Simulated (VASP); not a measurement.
# LiRu: structure and properties in VASP, part 2 of 3

What structure does LiRu take at this level, and what are its properties? The cell is invented: it takes the structure of COD entry 1539571, LiPd (space group 221 there), with some of its atoms replaced by other elements, volume scaled by an estimate. It may not be a known or stable phase. Left out of this account: 1 further run (elastic: elastic constants of a metal on too coarse a mesh).

VASP 6.6.1; revPBE; plane waves and PAW (Ru_pv, Li_sv); invented cell.

Still holding for the runs below: This run has no spin polarisation. Its electron count is odd, so without a moment it is a metal by construction.

So far. Step 2 (Full relaxation (revPBE)): It ends with forces that vanish by symmetry and a pressure of 0.00 GPa. Step 3 (Second relaxation): It ends with forces that vanish by symmetry and a pressure of 0.06 GPa. The volume moved by under 0.01 %: the run met its threshold at the first step. The relaxed cell has a = 2.913 Å (conventional setting).

### 4. Density, ELF and potential (revPBE)

The relaxed cell gets a fresh self-consistent run, on a basis set for its own volume, to fix the density and to check the remaining stress.

Contents of INCAR:

```
SYSTEM = LiRu
PREC = Accurate
ENCUT = 650
EDIFF = 1E-06
NELM = 100
ISMEAR = 0
SIGMA = 0.05
LREAL = .FALSE.
ALGO = Normal
GGA = RE
NBANDS = 14
LORBIT = 11
LWAVE = .FALSE.
LCHARG = .TRUE.
ISIF = 2
LELF = .TRUE.
LVHAR = .TRUE.
```

Contents of POSCAR:

```
LiRu
1.0
    2.9133457172      0.0000000000      0.0000000000
    0.0000000000      2.9133457172      0.0000000000
    0.0000000000      0.0000000000      2.9133457172
Ru Li
1 1
Direct
    0.5000000000      0.5000000000      0.5000000000
    0.0000000000      0.0000000000      0.0000000000
```

Contents of KPOINTS:

```
Automatic mesh
0
Gamma
8 8 8
0 0 0
```

PAW data sets: Ru_pv and Li_sv (PBE family, release 64).

The run is started by

```
$ mpirun -np 1 vasp_std
```

Output:

```text
[... set-up lines as in an earlier step ...]
 entering main loop
       N       E                     dE             d eps       ncg     rms          rms(c)
[... 12 cycles as in an earlier step ...]
   1 F= -.93507946E+01 E0= -.93500542E+01  d E =-.148073E-02
```

Wall time 8.6 s (1 MPI rank of AMD EPYC 9R14 (Zen 4), shared host); peak memory 0.12 GiB.

From OUTCAR (step 4):

```text
The static configuration has the point symmetry O_h .

 Found     35 irreducible k-points:

   NELECT =      17.0000    total number of electrons

 E-fermi :   7.4154

[... 20 parts as in an earlier step ...]
```

Numbers from this step:

```yaml
scf_cycles: 12
```

Valence electrons inside each PAW sphere by angular momentum. Sphere charges, by row:

| atom | s (e) | p (e) | d (e) | tot (e) |
| --- | --- | --- | --- | --- |
| Ru1 | 0.361 | 6.129 | 6.035 | 12.53 |
| Li2 | 2.062 | 0.112 | 0 | 2.173 |

Electrostatic potential energy in the ac plane at fractional y = 0.000, with atoms of Li within 0.2 Å of it. With pseudopotentials it is smooth inside the atoms' cores, unlike the true potential.

Ten even steps from '0' (-44 eV) to '9' (3 eV):
```
004889999998840
347899999999874
788899999999888
889999999999998
999999999999999
999999999999999
999999999999999
999999999999999
999999999999999
999999999999999
889999999999998
788899999999888
347899999999874
004889999998840
003789999998730
```
Columns run along a (2.9 Å; values clipped at the 3rd and 97th percentile), rows up along c (2.9 Å). Atoms in or near the plane, at fractional coordinates: Li at (0.00, 0.00).

Valence density in the ac plane at fractional y = 0.000, with atoms of Li within 0.2 Å of it. It is the smooth field of the valence electrons, not physical close to the nuclei.

Ten steps, logarithmic in the rise over the least value, from '0' (0 e/Å³) to '9' (11 e/Å³):
```
985100000000158
653000000000035
210000000000001
000000111100000
000001111110000
000011111111000
000011111111000
000011111111000
000011111111000
000001111110000
000000111100000
210000000000001
653000000000035
985100000000158
996200000000269
```
Columns run along a (2.9 Å), rows up along c (2.9 Å). Atoms in or near the plane, at fractional coordinates: Li at (0.00, 0.00).

ELF in the ac plane at fractional y = 0.000, with atoms of Li within 0.2 Å of it. It is the smooth field of the valence electrons, not physical close to the nuclei.

Ten even steps from '_' (0.0) to '@' (1.0):
```
@@@@==____..::----::..____==@@
##==______..::----::..______==
________..::--------::..______
______..::------------::..____
......::----------------::....
::::::--------------------::::
------------------------------
------------------------------
::::::--------------------::::
......::----------------::....
______..::------------::..____
________..::--------::..______
##==______..::----::..______==
@@@@==____..::----::..____==@@
%%@@##____..::----::..____##@@
```
Columns run along a (2.9 Å), rows up along c (2.9 Å). Atoms in or near the plane, at fractional coordinates: Li at (0.00, 0.00).

In this run the pressure is 0.06 GPa, small enough to go on.

### 5. Band structure (revPBE)

The mesh alone shows little of the dispersion and can miss band extrema, so KPOINTS_OPT adds a path through the symmetry points after the self-consistent cycle.

Contents of INCAR:

```
SYSTEM = LiRu
PREC = Accurate
ENCUT = 650
EDIFF = 1E-06
NELM = 100
ISMEAR = 0
SIGMA = 0.05
LREAL = .FALSE.
ALGO = Normal
GGA = RE
NBANDS = 20
LORBIT = 11
LWAVE = .FALSE.
LCHARG = .FALSE.
```

POSCAR is that of step 4.

KPOINTS is that of step 4.

Contents of KPOINTS_OPT:

```
Line mode
16
Line-mode
Reciprocal
  0.00000000   0.00000000   0.00000000 GAMMA
  0.00000000   0.50000000   0.00000000 X

  0.00000000   0.50000000   0.00000000 X
  0.50000000   0.50000000   0.00000000 M

  0.50000000   0.50000000   0.00000000 M
  0.00000000   0.00000000   0.00000000 GAMMA

  0.00000000   0.00000000   0.00000000 GAMMA
  0.50000000   0.50000000   0.50000000 R

  0.50000000   0.50000000   0.50000000 R
  0.00000000   0.50000000   0.00000000 X

  0.50000000   0.50000000   0.00000000 M
  0.50000000   0.50000000   0.50000000 R
```

The run is started by

```
$ mpirun -np 1 vasp_std
```

Output:

```text
[... set-up lines as in an earlier step ...]
 entering main loop
       N       E                     dE             d eps       ncg     rms          rms(c)
DAV:   1     0.157919485969E+03    0.15792E+03   -0.98273E+03  1400   0.102E+03
DAV:   2    -0.630543097850E+01   -0.16422E+03   -0.15591E+03  1580   0.296E+02
DAV:   3    -0.101097591662E+02   -0.38043E+01   -0.37379E+01  1952   0.457E+01
DAV:   4    -0.101864829153E+02   -0.76724E-01   -0.76638E-01  1596   0.589E+00
DAV:   5    -0.101882756736E+02   -0.17928E-02   -0.17927E-02  1632   0.763E-01    0.826E+00
DAV:   6    -0.939180826184E+01    0.79647E+00   -0.17532E+00  1512   0.133E+01    0.169E+00
DAV:   7    -0.935050594410E+01    0.41302E-01   -0.10292E-01  1508   0.329E+00    0.651E-01
DAV:   8    -0.935028361801E+01    0.22233E-03   -0.37182E-03  1568   0.489E-01    0.234E-01
DAV:   9    -0.935078237656E+01   -0.49876E-03   -0.10423E-03  1548   0.263E-01    0.357E-02
DAV:  10    -0.935079398261E+01   -0.11606E-04   -0.52435E-05  1628   0.558E-02    0.564E-03
DAV:  11    -0.935079423884E+01   -0.25623E-06   -0.44333E-06  1764   0.151E-02
   1 F= -.93507942E+01 E0= -.93500542E+01  d E =-.148002E-02
 Start KPOINTS_OPT (optional k-point list driver)
k-point batch [1-35\96]
       N       E                     dE             ncg
DAV:   1    -0.232408838784E+04   -0.21410E+05     1400
DAV:   2    -0.807754606886E+04   -0.57535E+04     1576
DAV:   3    -0.821308294151E+04   -0.13554E+03     1828
DAV:   4    -0.821559186345E+04   -0.25089E+01     1576
DAV:   5    -0.821564302218E+04   -0.51159E-01     1584
DAV:   6    -0.821564397814E+04   -0.95597E-03     1604
DAV:   7    -0.821564399883E+04   -0.20683E-04     1588
DAV:   8    -0.821564399929E+04   -0.46333E-06     1284
[...]
k-point batch [71-96\96]
       N       E                     dE             ncg
DAV:   1     0.698018641924E+04   -0.23279E+05     1040
DAV:   2     0.280682928730E+04   -0.41734E+04     1192
DAV:   3     0.271048280387E+04   -0.96346E+02     1288
DAV:   4     0.270875702033E+04   -0.17258E+01     1196
DAV:   5     0.270872968242E+04   -0.27338E-01     1212
DAV:   6     0.270872925984E+04   -0.42258E-03     1244
DAV:   7     0.270872925338E+04   -0.64573E-05     1176
DAV:   8     0.270872925326E+04   -0.12081E-06     1048
```

Wall time 26 s (1 MPI rank); peak memory 0.14 GiB.

From OUTCAR (step 5):

```text
   k-points           NKPTS =     35   k-points in BZ     NKDIM =     35   number of bands    NBANDS=     20

   NELECT =      17.0000    total number of electrons

 E-fermi :   7.4158

 k-point     1 :       0.0000    0.0000    0.0000
  band No.  band energies     occupation
    ...
      3     -34.4383      2.00000
      4     -34.4383      2.00000
      5       2.0032      2.00000
      6       4.3197      2.00000
      7       4.3197      2.00000
      8       8.1139      0.00000
      9       8.1139      0.00000
     10       8.1139      0.00000
     11      16.7059      0.00000
     12      16.7059      0.00000
    ...

  Total        0.0041609      0.0041609      0.0041609     -0.0000000      0.0000000     -0.0000000
  in kB        0.2695985      0.2695985      0.2695985     -0.0000000      0.0000000     -0.0000000
  external PRESSURE =       0.2695985 kB  Pullay stress =       0.0000000 kB

  FREE ENERGIE OF THE ION-ELECTRON SYSTEM (eV)
  ---------------------------------------------------
  free  energy   TOTEN  =        -9.3507942388 eV

  energy  without entropy=       -9.3493142158  energy(sigma->0) =       -9.35005423

[... 9 parts as in an earlier step ...]

[... 8 further parts left out ...]
```

Spin-orbit coupling is off here; it would split degenerate levels.

This step gave:

```
SCF cycles   : 11
bands        : 20
Fermi energy : 7.416 eV
pressure     : 0.02696 GPa
```

The electronic bands at the labelled points (eV, zero at the Fermi level; # counts the bands kept):

| point | #1 | #2 | #3 | #4 | #5 | #6 | #7 |
| --- | --- | --- | --- | --- | --- | --- | --- |
| Γ | -5.41 | -3.10 | -3.10 | 0.70 | 0.70 | 0.70 | 9.29 |
| 0.53 of the way | -4.59 | -2.82 | -1.98 | -0.28 | -0.28 | 0.78 | 6.06 |
| X | -4.14 | -2.58 | -0.91 | -0.91 | 0.16 | 0.85 | 3.28 |
| 0.53 of the way | -2.99 | -2.58 | -1.40 | -0.67 | 0.07 | 1.27 | 3.13 |
| M | -3.33 | -2.36 | -0.47 | -0.47 | 1.51 | 1.51 | 1.84 |
| 0.53 of the way | -3.89 | -2.36 | -1.95 | -0.83 | -0.09 | 0.15 | 6.32 |
| Γ | -5.41 | -3.10 | -3.10 | 0.70 | 0.70 | 0.70 | 9.29 |
| 0.47 of the way | -3.07 | -1.91 | -1.91 | -0.74 | -0.74 | -0.31 | 8.10 |
| R | -3.42 | -3.42 | -3.42 | 1.93 | 1.93 | 7.35 | 7.35 |
| 0.47 of the way | -2.68 | -2.43 | -2.22 | -0.79 | -0.11 | 3.51 | 3.77 |
| X | -4.14 | -2.58 | -0.91 | -0.91 | 0.16 | 0.85 | 3.28 |
| jump to M | -3.33 | -2.36 | -0.47 | -0.47 | 1.51 | 1.51 | 1.84 |
| 0.53 of the way | -3.38 | -2.55 | -2.55 | -0.42 | 1.89 | 4.67 | 4.67 |
| R | -3.42 | -3.42 | -3.42 | 1.93 | 1.93 | 7.35 | 7.35 |

Of the projections kept (Ru, Li), the largest for each band there; the rest of the weight can lie on other orbitals:

| point | #1 | #2 | #3 | #4 | #5 | #6 | #7 |
| --- | --- | --- | --- | --- | --- | --- | --- |
| Γ | Ru 0.84 | Ru 1.00 | Ru 1.00 | Ru 1.00 | Ru 1.00 | Ru 1.00 | Li 0.60 |
| X | Ru 0.94 | Ru 1.00 | Ru 0.98 | Ru 0.98 | Ru 0.70 | Ru 1.00 | Ru 0.96 |
| M | Ru 0.95 | Ru 1.00 | Ru 1.00 | Ru 1.00 | Ru 0.68 | Ru 0.68 | Ru 1.00 |
| Γ | Ru 0.84 | Ru 1.00 | Ru 1.00 | Ru 1.00 | Ru 1.00 | Ru 1.00 | Li 0.60 |
| R | Ru 0.96 | Ru 0.96 | Ru 0.96 | Ru 1.00 | Ru 1.00 | Ru 1.00 | Ru 1.00 |
| X | Ru 0.94 | Ru 1.00 | Ru 0.98 | Ru 0.98 | Ru 0.70 | Ru 1.00 | Ru 0.96 |

The electronic bands as a text plot (rows in eV, shown from -5.4 to 1.8 only):

```
    1.7 |                                 *   ***
    1.4 |           *****                    *  **    *        *
    1.1 |          *   ***                  *    *     *
    0.8 |**********              ***              *     **
    0.5 | *      ***     *    ***   *      *           **     *
    0.2 |  *    *   * *   *  ****   **   **       **  *  *
   -0.1 |   *  *     *     ****      **             **
   -0.4 |    *        ******           **          *         *
   -0.7 |     **  ****     * *          **                *
   -1.0 |     * **          *                           **
   -1.3 |           *                               * ***  **
   -1.6 |    *    *         *                        ***
   -1.9 |          *         *          **           *     **
   -2.2 |   *     **   **   **         *           *****  *
   -2.5 |     ****  ***  * *  *      **   *       ****  **   *
   -2.8 | ****       *    *   ***   *    ***      **          *
   -3.1 |**         * *  * *     ***    *  ***  ***            *
   -3.4 |          *   **   *          *     ****     *   *******
   -3.7 |         *          *                         *
   -4.1 |      ***                    *                 **
   -4.4 |    **
   -4.7 |   *                 *      *
   -5.0 |  *                   **   *
   -5.3 |**                      ***
         Γ      X      M          Γ            R        X|M     R
```

There is no gap at this level.

### 6. Total and projected DOS (revPBE)

A density of states needs more k-points than a total energy; ISMEAR = -5 takes tetrahedra, and LORBIT projects the states on the PAW spheres. The mesh is finer than in the run before.

INCAR: that of step 5 with these lines changed.

```diff
@@ -5,3 +5,3 @@
 NELM = 100
-ISMEAR = 0
+ISMEAR = -5
 SIGMA = 0.05
@@ -14 +14,2 @@
 LCHARG = .FALSE.
+NEDOS = 2001
```

POSCAR is that of step 5.

Contents of KPOINTS:

```
Automatic mesh
0
Gamma
11 11 11
0 0 0
```

The run is started by

```
$ mpirun -np 1 vasp_std
```

Output:

```text
[... set-up lines as in an earlier step ...]
 entering main loop
       N       E                     dE             d eps       ncg     rms          rms(c)
DAV:   1     0.158814407782E+03    0.15881E+03   -0.95728E+03  2248   0.101E+03
DAV:   2    -0.616300350128E+01   -0.16498E+03   -0.15642E+03  2480   0.300E+02
DAV:   3    -0.100769438386E+02   -0.39139E+01   -0.38530E+01  3116   0.462E+01
DAV:   4    -0.101567292729E+02   -0.79785E-01   -0.79688E-01  2520   0.591E+00
DAV:   5    -0.101584794504E+02   -0.17502E-02   -0.17513E-02  2648   0.785E-01    0.822E+00
DAV:   6    -0.937335826263E+01    0.78512E+00   -0.19888E+00  2452   0.132E+01    0.159E+00
DAV:   7    -0.933426585446E+01    0.39092E-01   -0.91858E-02  2432   0.317E+00    0.633E-01
DAV:   8    -0.933455984577E+01   -0.29399E-03   -0.41970E-03  2536   0.538E-01    0.195E-01
DAV:   9    -0.933497215221E+01   -0.41231E-03   -0.74219E-04  2568   0.206E-01    0.357E-02
DAV:  10    -0.933498833759E+01   -0.16185E-04   -0.42006E-05  2488   0.533E-02    0.338E-03
DAV:  11    -0.933499091345E+01   -0.25759E-05   -0.17977E-06  2672   0.111E-02    0.132E-03
DAV:  12    -0.933499002346E+01    0.88999E-06   -0.22259E-07  1964   0.388E-03
   1 F= -.93349900E+01 E0= -.93349900E+01  d E =0.000000E+00
 -----------------------------------------------------------------------------
|                                                                             |
|           W    W    AA    RRRRR   N    N  II  N    N   GGGG   !!!           |
|           W    W   A  A   R    R  NN   N  II  NN   N  G    G  !!!           |
|           W    W  A    A  R    R  N N  N  II  N N  N  G       !!!           |
|           W WW W  AAAAAA  RRRRR   N  N N  II  N  N N  G  GGG   !            |
|           WW  WW  A    A  R   R   N   NN  II  N   NN  G    G                |
|           W    W  A    A  R    R  N    N  II  N    N   GGGG   !!!           |
|                                                                             |
|     Tetrahedron method does not include variations of the Fermi             |
|     occupations, so forces and stress will be inaccurate. We suggest        |
|     using a different smearing scheme ISMEAR = 1 or 2 for metals in         |
|     relaxations.                                                            |
|                                                                             |
 -----------------------------------------------------------------------------
```

Wall time 17 s (1 MPI rank); peak memory 0.13 GiB.

From OUTCAR (step 6):

```text
   k-points           NKPTS =     56   k-points in BZ     NKDIM =     56   number of bands    NBANDS=     20

   NELECT =      17.0000    total number of electrons

 E-fermi :   7.4587

 k-point     1 :       0.0000    0.0000    0.0000
  band No.  band energies     occupation
    ...
      3     -34.4179      2.00000
      4     -34.4179      2.00000
      5       2.0041      2.00000
      6       4.3309      2.00000
      7       4.3309      2.00000
      8       8.1286      0.00000
      9       8.1286      0.00000
     10       8.1286      0.00000
     11      16.7047      0.00000
     12      16.7047      0.00000
    ...

  Total        0.0301448      0.0301448      0.0301448      0.0000000      0.0000000      0.0000000
  in kB        1.9532017      1.9532017      1.9532017      0.0000000      0.0000000      0.0000000
  external PRESSURE =       1.9532017 kB  Pullay stress =       0.0000000 kB

  FREE ENERGIE OF THE ION-ELECTRON SYSTEM (eV)
  ---------------------------------------------------
  free  energy   TOTEN  =        -9.3349900235 eV

  energy  without entropy=       -9.3349900235  energy(sigma->0) =       -9.33499002

[... 7 parts as in an earlier step ...]

[... 10 further parts left out ...]
```

The DOS at the Fermi level is high for the number of transition-metal atoms. It is one value on this mesh and may be a narrow spike; if it stands, a magnetic instability is possible, which a run without spin can't show. With tetrahedra the forces and stress of a metal are not exact derivatives of the energy.

Numbers from this step:

```yaml
scf_cycles: 12
irreducible_k_points: 56
free_energy_toten: -9.335 eV
fermi_energy: 7.459 eV
pressure: 0.1953 GPa
dos_at_the_fermi_level: 3.156 states/eV/cell
```

The density of states has structure finer than the step of the table below, so its rows give means over 0.5 eV, whole bins alone (the curve runs from -12.0 to 8.00 eV). Peaks (eV: height): total -3.06: 3.13, -2.35: 4.63, -1.85: 2.67, -0.89: 2.94, -0.18: 3.80, 3.45: 1.58; Ru d -3.06: 1.79, -2.35: 3.22, -1.85: 1.83, -0.89: 2.39, -0.18: 3.03, 3.45: 0.873.

States under -12.0 eV and over 8.0 eV are left out. The density of states by energy, zero at the Fermi level; means over each step; values in states/eV/cell:

| energy (eV) | total | Ru d |
| --- | --- | --- |
| -6.0 | 0 | 0 |
| -5.5 | 0.0126 | 2.4e-5 |
| -5.0 | 0.135 | 0.00274 |
| -4.5 | 0.289 | 0.0242 |
| -4.0 | 0.586 | 0.113 |
| -3.5 | 1.01 | 0.412 |
| -3.0 | 2.63 | 1.53 |
| -2.5 | 3.42 | 2.41 |
| -2.0 | 2.21 | 1.52 |
| -1.5 | 1.52 | 1.07 |
| -1.0 | 2.58 | 2.06 |
| -0.5 | 1.90 | 1.56 |
| 0.0 | 3.13 | 2.52 |
| 0.5 | 2.07 | 1.60 |
| 1.0 | 0.908 | 0.491 |
| 1.5 | 0.682 | 0.344 |
| 2.0 | 0.289 | 0.0914 |
| 2.5 | 0.250 | 0.0827 |
| 3.0 | 0.289 | 0.106 |
| 3.5 | 0.746 | 0.356 |
| 4.0 | 0.628 | 0.260 |
| 4.5 | 0.565 | 0.211 |
| 5.0 | 0.511 | 0.166 |
| 5.5 | 0.454 | 0.134 |
| 6.0 | 0.412 | 0.111 |
| 6.5 | 0.337 | 0.0812 |
| 7.0 | 0.225 | 0.0491 |
| 7.5 | 0.173 | 0.0284 |

The finer mesh and the other smearing move the Fermi level by +0.04 eV from the 8×8×8 run, a small shift, which tests the Fermi level alone.

(Part 2 of 3 ends here.)

[Lines on the potential files, build, host, timing and source positions are cut from VASP's logs without a mark.]

[Logs are printed without paths, hosts, clocks, repeated set-up lines and the standing remarks that a program may print on its own settings, such as how far it seeks lower states.]

[Hosts, paths, dates, database ids (printed as entryN), source tags and the programs' standing remarks are cut or masked in the printed files.]

[A measured line is paired with the nearest computed mode of its activity, which favours agreement.]

[In band tables of VASP the shares of atoms and orbitals are scaled to a sum of 1 inside the atoms' spheres.]
